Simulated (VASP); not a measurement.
# ZrBr (R-3m) in VASP: single point with r2SCAN

Aim: the single point of ZrBr with r2SCAN.

All numbers are computed with VASP 6.6.1; they aren't measurements. Logs are shortened: lines on timing, memory, paths and dates and some standing lists are left out, and cuts for length are marked.

## (1) The cell of the first run

Symmetry: R-3m, No. 166, trigonal system. Conventional cell: a = 3.554 Å, b = 3.554 Å, c = 28.483 Å, α = 90.00°, β = 90.00°, γ = 120.00°. Zr (site symmetry 3m) has 3 Br at 2.78 Å and 9 Zr at 3.18 to 3.55 Å within 3.7 Å. Within 3.7 Å of Br (site symmetry 3m) lie 3 Zr at 2.78 Å and 6 Br at 3.55 Å.

## (2) Single point, r2SCAN

POSCAR

```
ZrBr
1.0
    3.5544550000      0.0000000000      0.0000000000
   -1.7772270000      3.0782540000      0.0000000000
   -1.7772270000      1.0260850000      9.4941710000
Zr Br
2 2
Direct
    0.2092000000      0.7908000000      0.6276000000
    0.7908000000      0.2092000000      0.3724000000
    0.3917000000      0.6083000000      0.1751000000
    0.6083000000      0.3917000000      0.8249000000
```

INCAR.step1

```
PREC = Accurate ; ENCUT = 520
ISMEAR = -1 ; SIGMA = 0.1339
LREAL = F ; LASPH = T
NELM = 100 ; NBANDS = 27
GGA = PE ; ALGO = Normal
EDIFF = 1E-4 ; LWAVE = T
LCHARG = F
```

INCAR.step2

```
PREC = Accurate ; ENCUT = 520
EDIFF = 1E-6 ; ISMEAR = -1
SIGMA = 0.1339 ; LREAL = F
LASPH = T ; NELM = 100
ALGO = Normal ; ISIF = 2
LWAVE = F ; LCHARG = F
METAGGA = R2SCAN ; LMIXTAU = T
NBANDS = 27 ; ISTART = 1
```

KPOINTS

```
regular mesh
0
Gamma
  10 10 10
```

Potentials or basis: VASP PAW PBE potentials, release 64 (Zr_sv, Br).

On the command line:

```console
> cat potpaw_PBE.64/Zr_sv/POTCAR potpaw_PBE.64/Br/POTCAR > POTCAR
> cp INCAR.step1 INCAR
> mpirun -np 1 vasp_std > vasp.out
> cp INCAR.step2 INCAR
> mpirun -np 1 vasp_std > vasp.out
```

OUTCAR:

```text
PREC = Accurate
   ENCUT = 520
   EDIFF = 1E-6
   ISMEAR = -1
   LREAL = F
   LASPH = T
   NELM = 100
   ISIF = 2
   METAGGA = R2SCAN
   ISTART = 1

 ion  position               nearest neighbor table
   1  0.209  0.791  0.628-   4 2.78   4 2.78   4 2.78   2 3.18   2 3.18   2 3.18
   2  0.791  0.209  0.372-   3 2.78   3 2.78   3 2.78   1 3.18   1 3.18   1 3.18
   3  0.392  0.608  0.175-   2 2.78   2 2.78   2 2.78
   4  0.608  0.392  0.825-   1 2.78   1 2.78   1 2.78

  LATTYP: Found a trigonal (rhomboedric) cell.
 ALAT       =     9.7134278492
 COS(alpha) =     0.9330466537

  Lattice vectors:

 A1 = (   0.0000000000,  -2.0521690000,   9.4941710000)
 A2 = (   1.7772280000,   1.0260850000,   9.4941710000)
 A3 = (  -1.7772270000,   1.0260850000,   9.4941710000)

Analysis of symmetry for initial positions (statically):
=====================================================================
 Subroutine PRICEL returns:
 Original cell was already a primitive cell.

 Routine SETGRP: Setting up the symmetry group for a
 trigonal (rhombohedral) supercell.

 Subroutine GETGRP returns: Found 12 space group operations
 (whereof 12 operations were pure point group operations)
 out of a pool of 12 trial point group operations.

The static configuration has the point symmetry D_3d.

Analysis of symmetry for dynamics (positions and initial velocities):
=====================================================================
 Subroutine PRICEL returns:
 Original cell was already a primitive cell.

 Routine SETGRP: Setting up the symmetry group for a
 trigonal (rhombohedral) supercell.

 Subroutine GETGRP returns: Found 12 space group operations
 (whereof 12 operations were pure point group operations)
 out of a pool of 12 trial point group operations.

The dynamic configuration has the point symmetry D_3d.

 Subroutine INISYM returns: Found 12 space group operations
 (whereof 12 operations are pure point group operations),
 and found     1 'primitive' translations

----------------------------------------------------------------------------------------

                                     Primitive cell

  volume of cell :     103.8806

  direct lattice vectors                    reciprocal lattice vectors
     3.554455000  0.000000000  0.000000000     0.281337083  0.162429695  0.035109246
    -1.777227000  3.078254000  0.000000000     0.000000000  0.324859482 -0.035109273
    -1.777227000  1.026085000  9.494171000     0.000000000  0.000000000  0.105327785

[... 87 lines left out ...]
   EDIFF  = 0.1E-05   stopping-criterion for ELM
   LREAL  =      F    real-space projection
   EDIFFG = 0.1E-04   stopping-criterion for IOM
   NSW    =      0    number of steps for IOM
   IBRION =     -1    ionic relax: 0-MD 1-quasi-New 2-CG
   NFREE  =      0    steps in history (QN), initial steepest desc. (CG)
   ISIF   =      2    stress and relaxation
   ISYM   =      2    0-nonsym 1-usesym 2-fastsym
   POTIM  = 0.5000    time-step for ionic-motion
   TEBEG  =    0.0;   TEEND  =   0.0 temperature during run
   PSTRESS=    0.0 pullay stress
   NELECT =      38.0000    total number of electrons
   NUPDOWN=      -1.0000    fix difference up-down
   EMIN   =  10.00;   EMAX   =-10.00  energy-range for DOS
   EFERMI =   0.00;   METHOD = LEGACY
   ISMEAR =    -1;   SIGMA  =   0.13  broadening in eV -4-tet -1-fermi 0-gaus
   EFERMI_NEDOS =   21; number of points for ismear=-14 and -15
   IALGO  =     38    algorithm
   IMIX   =      4    mixing-type and parameters
     AMIX     =   0.40;   BMIX     =  1.00
     AMIX_MAG =   1.60;   BMIX_MAG =  1.00
  volume/ion in A,a.u.               =      25.97       175.26
  Fermi-wavevector in a.u.,A,eV,Ry     =   1.170823  2.212534 18.651222  1.370826
  Thomas-Fermi vector in A             =   2.307276
   LORBIT       =      0    0 simple, 1 ext, 2 COOP (PROOUT), +10 PAW based schemes
   METAGGA = R2SCAN    functional components
   LHFCALC =     F    Hartree Fock is set to
   AEXX    =    0.0000 exact exchange contribution
   IVDW    =     0    specifies the selected vdW correction
   LEPSILON=     F    determine dielectric tensor
   LRPA    =     F    only Hartree local field effects (RPA)
 non-spin polarized calculation
  energy-cutoff  :      520.00
  volume of cell :      103.88
 maximum number of plane-waves:      2843
 NGX is ok and might be reduce to    28
   NGX = 13   NGY = 13   NGZ = 37

 number of electron      38.0000000 magnetization

 Free energy of the ion-electron system (eV)
  ---------------------------------------------------
  ext. energy  EPLUGINS =         0.00000000
  ---------------------------------------------------
  free energy    TOTEN  =       -76.74908897 eV

  energy without entropy =      -76.69065116  energy(sigma->0) =      -76.71987007

 E-fermi :   6.3482     XC(G=0): -10.3168

 val. band max:        6.3450732860   @ k =   0.1000  -0.1000   0.3000
 cond. band min:       6.3526109990   @ k =   0.1000   0.0000   0.1000
 fundamental gap:      0.0075377130
 Fermi energy:         6.3482275919

 k-point     1 :       0.0000    0.0000    0.0000
  band No.  band energies     occupation
      1     -45.1415      2.00000
      2     -45.0640      2.00000
      3     -22.7208      2.00000
      4     -22.2966      2.00000
      5     -22.2927      2.00000
      6     -22.2927      2.00000
[... 709 lines left out ...]
     26      10.3698      0.00000
     27      11.3404      0.00000

 [... further k-points ...]

------------------------ aborting loop because EDIFF is reached ----------------------------------------

  FORCE on cell =-STRESS in cart. coord.  units (eV):
  Direction    XX          YY          ZZ          XY          YZ          ZX
  --------------------------------------------------------------------------------------
  -------------------------------------------------------------------------------------
  Total       -0.8968905     -0.8968938     -1.2043955     -0.0000001     -0.0000000     -0.0000000
  in kB      -13.8329710    -13.8330220    -18.5756996     -0.0000022     -0.0000007     -0.0000007
  external PRESSURE =     -15.4138976 kB  Pullay stress =       0.0000000 kB

 VOLUME and BASIS-vectors are now :
 -----------------------------------------------------------------------------
  energy-cutoff  :      520.00
  volume of cell :      103.88
      direct lattice vectors                 reciprocal lattice vectors
     3.554455000  0.000000000  0.000000000     0.281337083  0.162429695  0.035109246
    -1.777227000  3.078254000  0.000000000     0.000000000  0.324859482 -0.035109273
    -1.777227000  1.026085000  9.494171000     0.000000000  0.000000000  0.105327785

 POSITION                                       TOTAL-FORCE (eV/Angst)
 -----------------------------------------------------------------------------------
     -1.77723      3.07825      5.95854        -0.000000     -0.000000     -0.516399
      1.77723      1.02608      3.53563         0.000000      0.000000      0.516399
      0.00000      2.05217      1.66243         0.000000      0.000000      0.077822
      0.00000      2.05217      7.83174        -0.000000     -0.000000     -0.077822
 -----------------------------------------------------------------------------------
    total drift:                               -0.000000      0.000000      0.000000

  FREE ENERGIE OF THE ION-ELECTRON SYSTEM (eV)
  ---------------------------------------------------
  free  energy   TOTEN  =       -76.7490889727 eV

  energy  without entropy=      -76.6906511606  energy(sigma->0) =      -76.71987007
```

Wall time 12 min (1 thread of AMD EPYC 9R45 (Zen 5), shared host); peak memory 0.4 GiB.

Results:

```
Free energy            : -76.7491 eV
Pressure               : -1.5 GPa
Largest force          : 0.516 eV/Å
Band gap on the k mesh : zero (bands 19 and 20 overlap by 0.19 eV)
```

Forces in eV/Å, atoms in the order of the input:
```
Zr   0.000  0.000 -0.516
Zr   0.000  0.000  0.516
Br   0.000  0.000  0.078
Br   0.000  0.000 -0.078
```

Caveat: the PAW data sets were made with another functional, which shifts forces and pressure a little.
